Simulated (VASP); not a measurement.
## MgTi: equation of state with PBE

MgTi:

```
CELL_PARAMETERS angstrom
6.13823 0.00000 0.00000
-3.06912 5.31586 0.00000
0.00000 0.00000 4.83678
ATOMIC_POSITIONS crystal
Ti 0.14869 0.85131 0.50000
Ti 0.14869 0.29738 0.50000
Ti 0.70262 0.85131 0.50000
Ti 0.00000 0.00000 0.00000
Mg 0.66667 0.33333 0.50000
Mg 0.49379 0.98758 0.00000
Mg 0.49379 0.50621 0.00000
Mg 0.01242 0.50621 0.00000
```

The cell comes from a database or a generator and needn't be the stable form of this composition.

```
Program             : VASP 6.6.1
Task                : equation of state
Functional          : PBE
Potentials or basis : VASP PAW PBE potentials, release 64 (Ti_sv, Mg)
Cutoff              : 520 eV
k mesh              : 5 × 5 × 6
Occupations         : fermi-dirac, width 0.05 eV
Spin                : no spin polarisation
```

```
Equilibrium volume                        : 19.58 Å³/atom
Bulk modulus at fixed shape and positions : 67 GPa
Pressure derivative of the bulk modulus   : 3.7
```

Energy against volume, from the lowest point:
| volume (Å³/atom) | energy (meV/atom) |
| --- | --- |
| 18.544 | 12.30 |
| 18.939 | 4.42 |
| 19.333 | 0.43 |
| 19.728 | 0.00 |
| 20.123 | 2.80 |
| 20.517 | 8.53 |
| 20.912 | 16.95 |

All runs of the series together: 10 min on 1 thread of Intel(R) Xeon(R) 6975P-C (Granite Rapids), with other jobs on the host.

Caveat: the cell was scaled at fixed shape and fractional positions, which overstates the stiffness of a crystal with free parameters, most of all of layers and chains.
